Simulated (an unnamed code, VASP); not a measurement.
# CoCu2SnSe2S2 (Cu2CoSnS2Se2, stannite): VASP beside the unnamed code, part 2 of 2

Aim: how closely do two programs agree when they are given the same cell, functional and k mesh? The cell is invented: As first built, before any earlier steps moved the atoms or strained the cell (in the runner's words): 1x2x1 conventional cells of the CoCu2SnS4 type (32 atoms: 8 S, 4 Co, 8 Cu, 8 Se, 4 Sn); S/Se share their sites, the best of 600 random draws by like-pair counts in two shells; start lattice by linear mixing of the end members' cells; atoms moved at random by 0.02 A. Start moments point up or down at random, in equal numbers. It may not be a known or stable phase. The structure shown is the start of the unnamed-code relaxation below; VASP solves that cell, so the two are compared at the walk's first step.

VASP 6.6.1 and the unnamed code.

So far: The structure; the unnamed code: relaxation, PBE.

### Step 3. VASP: single point, PBE, start cell

Level of this step: PBE, spin-polarised from an antiferromagnetic start; plane waves and PAW (S, Co, Cu, Se, Sn_d); invented cell (VASP).

The same cell, functional, mesh and smearing now go to VASP, with its own data sets.

Lines of VASP's logs that name or quote its potential files are left out.

Input file INCAR:

```
SYSTEM = CoCu2SnSe2S2
PREC = Accurate
ENCUT = 520
EDIFF = 1E-06
NELM = 200
ISMEAR = -1
SIGMA = 0.03
LREAL = Auto
ALGO = Normal
GGA = PE
NBANDS = 160
ISPIN = 2
MAGMOM = -0.05 0.05 -0.05 -0.05 -0.04 -0.05 -0.04 -0.05 -1.93 1.9 1.91 -1.94 0.03 -0.05 -0.04 0.04 -0.04 0.04 0.03 -0.04 0.04 0.05 0.05 0.04 0.05 0.04 -0.04 0.04 0 0 0 0
LASPH = .TRUE.
LMAXMIX = 4
LORBIT = 11
LWAVE = .FALSE.
LCHARG = .FALSE.
ISIF = 2
ISYM = 0
GGA_COMPAT = .FALSE.
KPAR = 4
```

Input file POSCAR:

```
CoCu2SnSe2S2
1.0
    5.5316000000      0.0000000000      0.0000000000
    0.0000000000     11.0632000000      0.0000000000
    0.0000000000      0.0000000000     11.0518000000
S Co Cu Se Sn
8 4 8 8 4
Direct
    0.2324643864      0.1221436836      0.1327476067
    0.2524586015      0.3723063851      0.3667094953
    0.7685660568      0.1170276231      0.8653522503
    0.7422807144      0.6282630704      0.3679762573
    0.2611179406      0.8719177092      0.3669176062
    0.7395870996      0.8713844096      0.6348196674
    0.2425338058      0.8751627016      0.8698583036
    0.2561103478      0.6305499313      0.6323042400
    0.0039229156      0.9994124666      0.0027144899
    0.5047364235      0.2488430111      0.4947338895
    0.0012654566      0.4982193217      0.0017915634
    0.5013739244      0.7493311158      0.4982898713
    0.9969448261      0.2526574590      0.2517508460
    0.4992226481      0.0005875334      0.2516694113
    0.4993491937      0.9967369296      0.7530176080
    0.9988430111      0.2488972449      0.7500588139
    0.9965651891      0.7480475812      0.2504207459
    0.4974690867      0.5007863909      0.2507464847
    0.5071950249      0.4995390122      0.7501945384
    0.9980837371      0.7521783932      0.7509093541
    0.7435461711      0.1324029214      0.3673519246
    0.7589485863      0.3766089377      0.1300693100
    0.7403102177      0.3712669029      0.6312455890
    0.2387012799      0.3803510738      0.8658137136
    0.2558572565      0.1283715381      0.6312455890
    0.2452816545      0.6236803095      0.1351182613
    0.7635584641      0.8754157929      0.1348830055
    0.7575023501      0.6235899197      0.8656779891
    0.5030551739      0.2532811483      0.0011762790
    0.0006146504      0.9997921036      0.5010405545
    0.4994938173      0.7479933473      0.0012305688
    0.0062368935      0.5008315858      0.5020720607
```

Input file KPOINTS:

```
Points of the shifted mesh
12
Reciprocal
 0.0000000000  0.2500000000  0.2500000000 1
 0.0000000000  0.2500000000  0.7500000000 1
 0.0000000000  0.7500000000  0.2500000000 1
 0.0000000000  0.7500000000  0.7500000000 1
 0.3333333333  0.2500000000  0.2500000000 1
 0.3333333333  0.2500000000  0.7500000000 1
 0.3333333333  0.7500000000  0.2500000000 1
 0.3333333333  0.7500000000  0.7500000000 1
 0.6666666667  0.2500000000  0.2500000000 1
 0.6666666667  0.2500000000  0.7500000000 1
 0.6666666667  0.7500000000  0.2500000000 1
 0.6666666667  0.7500000000  0.7500000000 1
```

PAW data sets: S, Co, Cu, Se and Sn_d (PBE family, release 64).

On the command line:

```sh
$ mpirun -np 4 vasp_std
```

Numbers of over 12 decimals in the logs are rounded to 6 here.

What it wrote:

```text
[banner, memory and clock lines left out]
running    4 mpi-ranks, on    1 nodes
[...]
LDA part: xc-table for (Slater+PW92), standard interpolation
 POSCAR, INCAR and KPOINTS ok, starting setup
[...]
entering main loop
       N       E                     dE             d eps       ncg     rms          rms(c)
DAV:   1     0.341373886012E+04    0.34137E+04   -0.11092E+05  7680   0.208E+03
DAV:   2     0.651864279926E+03   -0.27619E+04   -0.26903E+04  7680   0.600E+02
DAV:   3    -0.362441050024E+02   -0.68811E+03   -0.64939E+03  8520   0.277E+02
DAV:   4    -0.147102956405E+03   -0.11086E+03   -0.10550E+03 11232   0.111E+02
[...]
DAV:  28    -0.141750935588E+03    0.40242E-05   -0.32937E-06  5872   0.186E-02    0.261E-02
DAV:  29    -0.141750932574E+03    0.30141E-05   -0.66687E-06  7792   0.228E-02    0.119E-02
DAV:  30    -0.141750932510E+03    0.63872E-07   -0.49700E-06  6776   0.153E-02
   1 F= -.14175093E+03 E0= -.14175056E+03  d E =-.751578E-03  mag=    -0.0041
```

Parts of OUTCAR (step 3):

```text
  Total        8.4161575      8.4326136      6.7079095      1.9268784      0.7601130      0.8843792
  in kB       19.9370036     19.9759865     15.8903414      4.5645749      1.8006288      2.0950024
  external PRESSURE =      18.6011105 kB  Pullay stress =       0.0000000 kB

 POSITION                                       TOTAL-FORCE (eV/Angst)
 -----------------------------------------------------------------------------------
      1.28590      1.35130      1.46710         0.132100     -0.277055     -0.294020
      1.39650      4.11890      4.05280         0.625879     -0.346152      0.194479
      4.25140      1.29470      9.56370        -0.183758     -0.120109      0.643876
      4.10600      6.95060      4.06680        -0.207261      0.218440      0.341211
      1.44440      9.64620      4.05510         0.158638     -0.438281      0.353391
      4.09110      9.64030      7.01590        -0.233476     -0.415639     -0.489084
      1.34160      9.68210      9.61350        -0.324908      0.629145      0.170698
      1.41670      6.97590      6.98810         0.489626      0.414637     -0.178471
      0.02170     11.05670      0.03000         0.278430      0.247043     -0.527250
      2.79200      2.75300      5.46770        -0.697846      0.571283      0.031745
      0.00700      5.51190      0.01980         0.006147      0.296918     -0.168962
      2.77340      8.29000      5.50700         0.001029      0.117483      0.110837
      5.51470      2.79520      2.78230         0.822453     -0.080645     -0.071855
      2.76150      0.00650      2.78140        -0.584074     -0.008199     -0.143967
[...]
-----------------------------------------------------------------------------------
    total drift:                                0.032778      0.016807     -0.018537

  FREE ENERGIE OF THE ION-ELECTRON SYSTEM (eV)
  ---------------------------------------------------
  free  energy   TOTEN  =      -141.7509325100 eV

  energy  without entropy=     -141.7501809317  energy(sigma->0) =     -141.75055672

 magnetization (x)
# of ion       s       p       d       tot
------------------------------------------
    1       -0.003  -0.040   0.000  -0.043
    2        0.004   0.044   0.000   0.048
    3       -0.004  -0.043   0.000  -0.047
    4       -0.004  -0.040   0.000  -0.044
    5       -0.004  -0.039   0.000  -0.043
    6       -0.003  -0.042   0.000  -0.045
    7       -0.004  -0.041   0.000  -0.045
    8       -0.004  -0.041   0.000  -0.044
    9       -0.014  -0.041  -2.083  -2.137
   10        0.014   0.044   2.003   2.061
   11        0.014   0.045   1.978   2.036
   12       -0.014  -0.038  -2.133  -2.185
   13        0.002   0.004   0.044   0.049
[...]
--------------------------------------------------
tot          0.014   0.083  -0.159  -0.062

[... 3 further parts left out ...]
[key lines of the parts left out:]
E-fermi :   4.9853
```

The run ends at a pressure of 1.86 GPa, with forces up to 2.2 eV/Å.

### Step 4. Side by side

Known differences besides the potentials themselves: VASP starts from the moments at which the unnamed code ended; the data sets hold 452 valence electrons in the unnamed code (on its default PAW (the set named soft_2) files) and 276 in VASP; the cutoff is 420 eV in the unnamed code and 520 eV in VASP (PREC = Accurate, projectors in real space). Total energies have different zeros and are not compared.

Forces on 10 of the 32 atoms, those with the largest forces and the largest differences (eV/Å; atoms numbered as in POSCAR):

```tsv
atom	unnamed code x, y, z	VASP x, y, z
S2	0.642, -0.364, 0.164	0.626, -0.346, 0.194
S7	-0.340, 0.644, 0.139	-0.325, 0.629, 0.171
S8	0.506, 0.435, -0.150	0.490, 0.415, -0.178
Se22	0.873, 1.295, 0.826	0.863, 1.278, 0.804
Se25	1.174, 0.725, 0.374	1.166, 0.711, 0.349
Se26	-0.995, -1.115, 0.161	-0.991, -1.108, 0.138
Se28	0.857, -0.913, 0.033	0.853, -0.904, 0.059
Sn29	-0.479, -2.016, -0.710	-0.474, -2.028, -0.706
Sn30	-0.266, -1.365, -0.197	-0.260, -1.388, -0.187
Sn31	-0.295, 0.890, -0.638	-0.306, 0.906, -0.654
```

The forces differ by 14 meV/Å r.m.s., which is 2.4 % of the r.m.s. force of 0.555 eV/Å (both taken over all components). Moments aren't recorded for both runs of this pair, so they may hold unlike magnetic states.

### Step 5. Summary of results

| Quantity | Value |
| --- | --- |
| r.m.s. force difference (single point, PBE, start cell) | 2.4 % of the r.m.s. force |

What this shows: The r.m.s. force difference is 2.4 % of the r.m.s. force (single point, PBE, start cell), within the 3 % picked in this series as the mark of a large difference. The data sets hold unlike numbers of valence electrons (452 in the unnamed code and 276 in VASP), so part of the differences may come from the potentials. Such differences can come from data sets, numerical settings and the points named under the comparisons, not from the functional's error against experiment.

[Lines on the potential files, build, host, timing and source positions are cut from VASP's logs without a mark.]

[Logs are printed without paths, hosts, clocks, repeated set-up lines and the standing remarks that a program may print on its own settings, such as how far it seeks lower states.]

[Hosts, paths, dates, database ids (printed as entryN), source tags and the programs' standing remarks are cut or masked in the printed files.]

[VASP runs that did not converge can be left out without a line of their own.]
